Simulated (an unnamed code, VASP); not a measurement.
# Ti9Al44O84 (glassy 29TiO2-71Al2O3 (mol %)) in two plane-wave programs

One calculation is typed for both programs; each brings its own data sets. How far apart do they land? Of the first pair: The structure shown is the start of the unnamed-code relaxation below; VASP solves that cell, so the two are compared at the walk's first step.

Program: the unnamed code. Level of theory: plane waves, with VASP 6.6.1 beside it; PBE. Results are calculated unless marked as measured.

## (1) Set-up

The cell holds 137 atoms: 9 Ti, 44 Al and 84 O. Its edges and angles: a = 11.917 Å, b = 11.608 Å, c = 11.503 Å, α = 88.0°, β = 89.4°, γ = 89.6°. As first built, before any earlier steps moved the atoms or strained the cell (in the runner's words): 137 atoms (9 Ti, 44 Al, 84 O) placed at random at 3.12 g/cm^3, melted at 4000 K for 10 ps at fixed volume with the Morse and Coulomb pair potential with partial charges (Pedone, Malavasi, Menziani, Cormack and Segre, J. Phys. Chem. B 110, 11780 (2006)). Quenched from 4000 K to 300 K at 1000 K/ps and fixed volume, held 10 ps at zero pressure.

## (2) the unnamed code: relaxation, PBE

The unnamed code runs on its default PAW (the set named soft_2) files.

The two programs are compared at the cell with which this relaxation starts, whose forces are those of its first step.

input.yaml reads:

```yaml
crystal:
  lattice:
    - [11.91653, 0.04136, 0.05718]
    - [0.04177, 11.60596, 0.20422]
    - [0.05775, 0.20422, 11.50067]
  atoms:
    - { symbol: Ti, position: [0.36728, 0.73565, 0.83342] }
    - { symbol: Ti, position: [0.07146, 0.91486, 0.37785] }
    - { symbol: Ti, position: [0.39267, 0.20817, 0.40041] }
    - { symbol: Ti, position: [0.79741, 0.5792, 0.2057] }
    - { symbol: Ti, position: [0.028, 0.50611, 0.64068] }
    - { symbol: Ti, position: [0.00085, 0.81848, 0.87951] }
    - { symbol: Ti, position: [0.59251, 0.24541, 0.97803] }
    - { symbol: Ti, position: [0.42355, 0.79811, 0.37828] }
    - { symbol: Ti, position: [0.37335, 0.37564, 0.6639] }
    - { symbol: Al, position: [0.34417, 0.96853, 0.97411] }
    - { symbol: Al, position: [0.84711, 0.29268, 0.2943] }
    - { symbol: Al, position: [0.00606, 0.4653, 0.13046] }
    - { symbol: Al, position: [0.86326, 0.28256, 0.05641] }
    - { symbol: Al, position: [0.68843, 0.83307, 0.28085] }
    - { symbol: Al, position: [0.38937, 0.99009, 0.19585] }
    - { symbol: Al, position: [0.11311, 0.29574, 0.7611] }
    - { symbol: Al, position: [0.05922, 0.72347, 0.15852] }
    - { symbol: Al, position: [0.15682, 0.33514, 0.03072] }
    - { symbol: Al, position: [0.834, 0.71509, 0.68744] }
    - { symbol: Al, position: [0.59018, 0.89661, 0.73488] }
    - { symbol: Al, position: [0.36312, 0.26208, 0.14681] }
    - { symbol: Al, position: [0.2523, 0.52305, 0.19875] }
    - { symbol: Al, position: [0.83435, 0.9196, 0.51166] }
    - { symbol: Al, position: [0.76804, 0.06859, 0.67247] }
    - { symbol: Al, position: [0.13178, 0.7877, 0.65209] }
    - { symbol: Al, position: [0.69688, 0.10671, 0.162] }
    - { symbol: Al, position: [0.34434, 0.22414, 0.865] }
    - { symbol: Al, position: [0.39494, 0.46067, 0.95171] }
    - { symbol: Al, position: [0.95513, 0.13902, 0.43599] }
    - { symbol: Al, position: [0.53678, 0.6245, 0.20776] }
[... 101 atom lines left out ...]
    - { symbol: O, position: [0.00657, 0.32659, 0.0584] }
    - { symbol: O, position: [0.69409, 0.34083, 0.32956] }
    - { symbol: O, position: [0.72681, 0.82633, 0.43012] }
    - { symbol: O, position: [0.7254, 0.33951, 0.01523] }
    - { symbol: O, position: [0.7767, 0.55297, 0.36104] }
    - { symbol: O, position: [0.89491, 0.79757, 0.57999] }
kpoints:
  mp_grid: { grid: [1, 1, 1] }
hamiltonian:
  xc: pbe
scf:
  occupations: { method: fixed }
output:
  forces: true
  eigenvalues: true
  stress: true
relax:
  f_tol: 0.05
  max_steps: 70
```

The run is started by

```console
> dft run input.yaml --threads 4 --pin off --max-ram 8192MiB --backend cpu --events-out ev --progress --plain --runs-dir out
```

Numbers of over 12 decimals in the logs are rounded to 6 here.

Log:

```text
Warning: output.stress: scf.convergence.dr2_threshold = 1e-7 eV (the SCF's general default) is looser than the 1.08e-8 eV advised for a printed stress (1e-10 eV for each atom of the cell: 137, of which 108 are counted). What an SCF threshold leaves in a stress goes as its square root, and in the free energy as the threshold itself, and one threshold admits the most on a small cell: [figures from the program's tests c [...]
Engine: dft, x86_64-unknown-linux-gnu
Pseudopotentials: kind: paw
Pseudopotential: Ti, paw, valence charge 12, recommended cutoff 420 eV (normal), Ti.paw
Pseudopotential: Al, paw, valence charge 3, recommended cutoff 420 eV (normal), Al.paw
Pseudopotential: O, paw, valence charge 6, recommended cutoff 420 eV (normal), O.paw
Functional definition: PBE
  parameter kappa = 0.804
  parameter beta = 0.066725
  exchange = pbe_x(kappa = kappa, mu = beta*pi^2/3)
  correlation = pbe_c(beta = beta)
Crystal: 137 atoms, lattice volume = 1590.020 Å³
Basis set: ecut = 420 eV, 31093 PW (Γ), exchange–correlation on 160×160×160 points (8 copies of the dense FFT grid, shifted against one another)
Bands: 509, of which v1, the nominal top of the filled ones, is band 372 counted from 1 (371 counted from 0)
Symmetry: 1 space group operations
Space group: P1 (ITA 1), of the structure as read, at distance tolerance 1.2e-4 Å
k-points: 1
Non-local potential: Ti, projectors of the file, l = 0: 3, l = 1: 2, l = 2: 3, l = 3: 1
Non-local potential: Al, projectors of the file, l = 0: 2, l = 1: 2, l = 2: 1
Non-local potential: O, projectors of the file, l = 0: 2, l = 1: 2, l = 2: 1
PAW form: soft (Blöchl's): semilocal exchange-correlation on the pseudo side does not see the compensation charge
PAW one-centre angular grid: Ti, 590 points (default); XC on 64 Gauss nodes
PAW one-centre angular grid: Al, 110 points (default); XC on 64 Gauss nodes
PAW one-centre angular grid: O, 110 points (default); XC on 64 Gauss nodes
Initial density: superposition of atomic densities (neutral atoms: chi_scale 0, normalization atom), corrected by the library's trained network
Initial wavefunctions: pseudopotential atomic-orbital guess
Functional: x = pbe(κ = 0.804, μ = 0.219515), c = pbe(β = 0.066725)
SCF iter   1: F=—  HF=-93992.721204 eV  |F-HF|=—  |Δ(HF+E_count)|=         —  Δρ=3.60e-3  dr2=3.30e-1  ethr=1.77e-3  ⟨swp⟩=4.0  Hψ=1790  notcnv=0  defer=128
preconditioner: auto → Resta (q_TF=auto, 2.404 Å⁻¹)  ε∞=4.2  [insulator: Δε(μ)=2.367 eV  Ē_g=13.468 eV  n_scr=372 (ndim 8)  ℏωp=24.1 eV  f_vac=0.065  ε∞_Penn≈4.2]
SCF iter   2: F=—  HF=-93992.678673 eV  |F-HF|=—  |Δ(HF+E_count)|=   4.25e-2  Δρ=2.08e-3  dr2=8.19e-2  ethr=4.43e-5  ⟨swp⟩=3.0  Hψ=935  notcnv=0  defer=131
SCF iter   3: F=—  HF=-93992.673523 eV  |F-HF|=—  |Δ(HF+E_count)|=   5.15e-3  Δρ=1.18e-3  dr2=3.90e-2  ethr=1.10e-5  ⟨swp⟩=2.0  Hψ=644  notcnv=0  defer=135
SCF iter   4: F=—  HF=-93992.669922 eV  |F-HF|=—  |Δ(HF+E_count)|=   3.60e-3  Δρ=7.49e-4  dr2=1.16e-2  ethr=5.24e-6  ⟨swp⟩=2.0  Hψ=879  notcnv=0  defer=135
SCF iter   5: F=—  HF=-93992.668231 eV  |F-HF|=—  |Δ(HF+E_count)|=   1.69e-3  Δρ=2.58e-4  dr2=1.16e-3  ethr=1.56e-6  ⟨swp⟩=2.0  Hψ=750  notcnv=0  defer=135
SCF iter   6: F=—  HF=-93992.668308 eV  |F-HF|=—  |Δ(HF+E_count)|=   7.74e-5  Δρ=1.77e-4  dr2=5.46e-4  ethr=1.56e-7  ⟨swp⟩=2.0  Hψ=748  notcnv=0  defer=135
SCF iter   7: F=—  HF=-93992.668281 eV  |F-HF|=—  |Δ(HF+E_count)|=   2.73e-5  Δρ=6.01e-5  dr2=6.42e-5  ethr=7.34e-8  ⟨swp⟩=2.0  Hψ=745  notcnv=0  defer=135
SCF iter   8: F=-93992.668294 eV  HF=-93992.668290 eV  |F-HF|=3.83e-6  |Δ(HF+E_count)|=   9.08e-6  Δρ=2.41e-5  dr2=1.09e-5  ethr=8.40e-9  ⟨swp⟩=15.0  Hψ=2951  notcnv=0
SCF 1 converged in 8 iterations: F = -93992.668294 eV  dr2 = 1.09e-5
  greatest PAW one-centre occupation: 0.999 electrons in one spin orbital (limit 2), on the Ti atom at site 8 (counted from 0), in its partial waves of l = 0
[...]
- { symbol: Al, position: [0.754621, 0.980609, 0.926534] }
    - { symbol: Al, position: [0.151451, 0.089625, 0.146172] }
    - { symbol: Al, position: [0.363521, 0.067577, 0.688300] }
    - { symbol: Al, position: [0.548482, 0.020229, 0.504220] }
    - { symbol: Al, position: [0.647103, 0.741899, 0.531872] }
    - { symbol: Al, position: [0.983020, 0.103330, 0.915018] }
    - { symbol: Al, position: [0.594607, 0.364225, 0.216629] }
    - { symbol: Al, position: [0.548431, 0.844026, 0.00275624] }
    - { symbol: Al, position: [0.668207, 0.492486, 0.454001] }
    - { symbol: Al, position: [0.340609, 0.732191, 0.119293] }
    - { symbol: Al, position: [0.214166, 0.572212, 0.489355] }
    - { symbol: Al, position: [0.115458, 0.359757, 0.371498] }
    - { symbol: Al, position: [0.856079, 0.301949, 0.778634] }
    - { symbol: Al, position: [0.591659, 0.573509, 0.715690] }
    - { symbol: Al, position: [0.060041, 0.036369, 0.666046] }
    - { symbol: Al, position: [0.414007, 0.451003, 0.385606] }
    - { symbol: Al, position: [0.158426, 0.566105, 0.881641] }
    - { symbol: Al, position: [0.208985, 0.177267, 0.548001] }
    - { symbol: Al, position: [0.750753, 0.697554, 0.933381] }
    - { symbol: Al, position: [0.678536, 0.245333, 0.453957] }
    - { symbol: Al, position: [0.647955, 0.329912, 0.707466] }
    - { symbol: Al, position: [0.380287, 0.680491, 0.598687] }
    - { symbol: Al, position: [0.690785, 0.474407, 0.937546] }
    - { symbol: O, position: [0.316550, 0.814199, 0.972692] }
    - { symbol: O, position: [0.403319, 0.216505, 0.712421] }
    - { symbol: O, position: [0.215853, 0.299962, 0.643670] }
    - { symbol: O, position: [0.900239, 0.025052, 0.621798] }
    - { symbol: O, position: [0.354990, 0.385622, 0.828131] }
    - { symbol: O, position: [0.416289, 0.340052, 0.497001] }
    - { symbol: O, position: [0.390668, 0.132885, 0.249508] }
    - { symbol: O, position: [0.764625, 0.217322, 0.691730] }
    - { symbol: O, position: [0.926124, 0.989466, 0.400230] }
    - { symbol: O, position: [0.536881, 0.528680, 0.385719] }
    - { symbol: O, position: [0.307236, 0.710803, 0.459390] }
    - { symbol: O, position: [0.069901, 0.895675, 0.745642] }
    - { symbol: O, position: [0.753307, 0.729381, 0.193398] }
    - { symbol: O, position: [0.861601, 0.744623, 0.837778] }
    - { symbol: O, position: [0.541553, 0.432346, 0.967445] }
    - { symbol: O, position: [0.590440, 0.238115, 0.827281] }
    - { symbol: O, position: [0.124247, 0.884513, 0.523008] }
    - { symbol: O, position: [0.275605, 0.501920, 0.361769] }
    - { symbol: O, position: [0.353669, 0.841691, 0.232649] }
    - { symbol: O, position: [0.471719, 0.943644, 0.397489] }
    - { symbol: O, position: [0.423537, 0.229706, 0.00235499] }
    - { symbol: O, position: [0.823814, 0.188425, 0.179953] }
    - { symbol: O, position: [0.531355, 0.434278, 0.698426] }
    - { symbol: O, position: [0.027028, 0.804447, 0.029389] }
[...]
- { symbol: O, position: [0.314737, 0.594283, 0.907629] }
    - { symbol: O, position: [0.099115, 0.698892, 0.832661] }
    - { symbol: O, position: [0.00666623, 0.325722, 0.060390] }
    - { symbol: O, position: [0.693596, 0.340075, 0.328975] }
    - { symbol: O, position: [0.724377, 0.827491, 0.429628] }
    - { symbol: O, position: [0.725123, 0.339434, 0.014344] }
    - { symbol: O, position: [0.774678, 0.552184, 0.359935] }
    - { symbol: O, position: [0.890985, 0.799183, 0.578549] }
```

It took 1.8 min on 4 threads of Intel Xeon Platinum 8259CL at 2.50GHz (Skylake/Cascade Lake), shared host; peak memory 2.5 GiB.

## (3) VASP: single point, PBE, start cell, pair 1

The same cell, functional and mesh now go to VASP, with its own data sets.

Lines of VASP's logs that name or quote its potential files are left out.

INCAR reads:

```
SYSTEM = Ti9Al44O84
PREC = Accurate
ENCUT = 520
EDIFF = 1E-06
NELM = 120
ISMEAR = 0
SIGMA = 0.01
LREAL = Auto
ALGO = Normal
GGA = PE
NBANDS = 467
LASPH = .TRUE.
LORBIT = 11
LWAVE = .FALSE.
LCHARG = .FALSE.
ISIF = 2
GGA_COMPAT = .FALSE.
EFERMI = MIDGAP
```

POSCAR reads:

```
Ti9Al44O84
1.0
   11.9165300000      0.0413600000      0.0571800000
    0.0417700000     11.6059600000      0.2042200000
    0.0577500000      0.2042200000     11.5006700000
Ti Al O
9 44 84
Direct
    0.3672832671      0.7356486283      0.8334179296
    0.0714608921      0.9148558732      0.3778459863
    0.3926714733      0.2081678926      0.4004058023
    0.7974072439      0.5792033251      0.2057027417
    0.0279998054      0.5061108607      0.6406792831
    0.0008492519      0.8184803761      0.8795140959
    0.5925103896      0.2454136026      0.9780301400
    0.4235475592      0.7981097134      0.3782815771
    0.3733527317      0.3756411104      0.6639037781
    0.3441681059      0.9685310216      0.9741108181
    0.8471072208      0.2926824601      0.2943037925
    0.0060613914      0.4652960712      0.1304559340
    0.8632580036      0.2825596437      0.0564084159
    0.6884288787      0.8330694428      0.2808537411
    0.3893695227      0.9900860059      0.1958529796
    0.1131112313      0.2957437654      0.7610978759
    0.0592224563      0.7234712128      0.1585182749
    0.1568180589      0.3351416467      0.0307191247
    0.8340037926      0.7150909879      0.6874361043
    0.5901809611      0.8966093534      0.7348830886
    0.3631237114      0.2620808314      0.1468100936
    0.2523028494      0.5230481632      0.1987498491
    0.8343486142      0.9195965575      0.5116564459
    0.7680423395      0.0685942050      0.6724716934
    0.1317782570      0.7876969511      0.6520925692
    0.6968796611      0.1067119208      0.1619957544
    0.3443438625      0.2241441825      0.8649961866
    0.3949384944      0.4606690417      0.9517132119
    0.9551282657      0.1390197534      0.4359915685
    0.5367767599      0.6245041611      0.2077592753
[... 101 atom lines left out ...]
    0.0065695089      0.3265909960      0.0583990274
    0.6940888918      0.3408325478      0.3295640319
    0.7268092727      0.8263340323      0.4301216459
    0.7253989886      0.3395140668      0.0152326885
    0.7766986362      0.5529697572      0.3610364342
    0.8949074340      0.7975679299      0.5799879372
```

KPOINTS reads:

```
Automatic mesh
0
Gamma
1 1 1
0 0 0
```

Potentials, in the order of the species: Ti_sv, Al and O (PBE family, release 64).

The run is started by

```console
> export OMP_NUM_THREADS=3
> mpirun -np 1 vasp_gam
```

Log:

```text
[banner, memory and clock lines left out]
running    1 mpi-ranks, on    1 nodes
[...]
Offloading initialized ...    1 GPUs detected
[...]
LDA part: xc-table for (Slater+PW92), standard interpolation
 POSCAR, INCAR and KPOINTS ok, starting setup
[...]
entering main loop
       N       E                     dE             d eps       ncg     rms          rms(c)
DAV:   1     0.893226976493E+04    0.89323E+04   -0.42380E+05   942   0.167E+03
DAV:   2     0.113445666157E+03   -0.88188E+04   -0.82698E+04  1070   0.448E+02
DAV:   3    -0.115450403778E+04   -0.12679E+04   -0.12482E+04  1081   0.182E+02
DAV:   4    -0.123556699367E+04   -0.81063E+02   -0.80684E+02  1308   0.472E+01
[...]
DAV:  18    -0.104348702590E+04   -0.93743E-05   -0.61120E-05  1300   0.185E-02    0.168E-02
DAV:  19    -0.104348702658E+04   -0.68739E-06   -0.20503E-05  1036   0.101E-02    0.845E-03
DAV:  20    -0.104348702700E+04   -0.41572E-06   -0.64305E-06  1020   0.630E-03
   1 F= -.10434870E+04 E0= -.10434870E+04  d E =0.000000E+00
```

From OUTCAR (step 3):

```text
  Total      -30.6214900     -8.5789634     -8.5912796      0.2268486      0.4368291     -0.1435250
  in kB      -30.8556165     -8.6445566     -8.6569670      0.2285831      0.4401690     -0.1446224
[...]
5.66220     11.06680      4.75620         0.019530      0.055727      0.021004
      5.05510      2.67760      0.10310         0.016227      0.035580     -0.013020
      9.84740      2.25510      2.15930        -0.166661     -0.049186     -0.059004
      6.38400      5.20930      8.15350         0.057481     -0.058595      0.005200
      0.37930      9.34910      0.50050         0.033562     -0.016550      0.063967
      1.62150      0.44410      3.38180        -0.025809     -0.016383     -0.021886
      1.14980      5.48050      5.69270         0.102616      0.027536     -0.015980
      5.90990     11.53770      7.68970         0.041618      0.040919      0.007045
      9.34760      6.67480      0.36580        -0.075096     -0.030556     -0.005649
     11.69260      4.24380      8.19730         0.017357     -0.025581      0.124582
      1.49130      5.15260      2.74800         0.029557      0.062187     -0.047078
      0.56660      0.99660      0.55570         0.139989      0.010660      0.068151
      3.50370      9.11240      8.21210        -0.025258     -0.059357      0.007256
[...]
-----------------------------------------------------------------------------------
    total drift:                               -0.060820      0.054716     -0.027050

  FREE ENERGIE OF THE ION-ELECTRON SYSTEM (eV)
  ---------------------------------------------------
  free  energy   TOTEN  =     -1043.4870270007 eV

  energy  without entropy=    -1043.4870270007  energy(sigma->0) =    -1043.48702700

[... 2 further parts left out ...]
[key lines of the parts left out:]
E-fermi :   4.6698
```

The run ends at a pressure of -1.61 GPa, with forces up to 0.26 eV/Å.

## (4) Side by side

Known differences besides the potentials themselves: fixed occupations in the unnamed code, narrow Gaussian smearing in VASP; the cutoff is 420 eV in the unnamed code and 520 eV in VASP (PREC = Accurate, projectors in real space). Total energies have different zeros and are not compared.

Forces on 10 of the 137 atoms, those with the largest forces and the largest differences (eV/Å; atoms numbered as in POSCAR):

```
atom        unnamed x, y, z           VASP x, y, z
 Ti2   -0.131, 0.121, 0.019   -0.151, 0.144, 0.047
 Ti5   -0.188, 0.124, 0.075   -0.143, 0.080, 0.011
Al24  0.134, -0.130, -0.093  0.118, -0.126, -0.080
Al50  0.099, -0.204, -0.106  0.086, -0.222, -0.106
 O57   -0.224, 0.099, 0.045   -0.195, 0.097, 0.045
 O69   0.028, 0.009, -0.044   0.026, 0.011, -0.184
 O77   0.007, 0.001, -0.052   0.034, -0.017, 0.064
 O89  -0.002, 0.055, -0.005  -0.024, -0.021, 0.096
 O91   -0.197, 0.038, 0.046   -0.198, 0.053, 0.046
O124  0.263, -0.105, -0.076  0.168, -0.049, -0.049
```

The forces differ by 25 meV/Å r.m.s., which is 36.4 % of the r.m.s. force of 0.068 eV/Å (both taken over all components).

## (5) the unnamed code: relaxation, PBE

This run makes the geometry at which the two programs are then compared.

The structure compared here is the end of the unnamed-code relaxation.

This is the run of step 2 again, met here at its other cell.

(Part 1 of 2 ends here.)

[Lines on the potential files, build, host, timing and source positions are cut from VASP's logs without a mark.]

[Logs are printed without paths, hosts, clocks, repeated set-up lines and the standing remarks that a program may print on its own settings, such as how far it seeks lower states.]

[Hosts, paths, dates, database ids (printed as entryN), source tags and the programs' standing remarks are cut or masked in the printed files.]

[VASP runs that did not converge can be left out without a line of their own.]
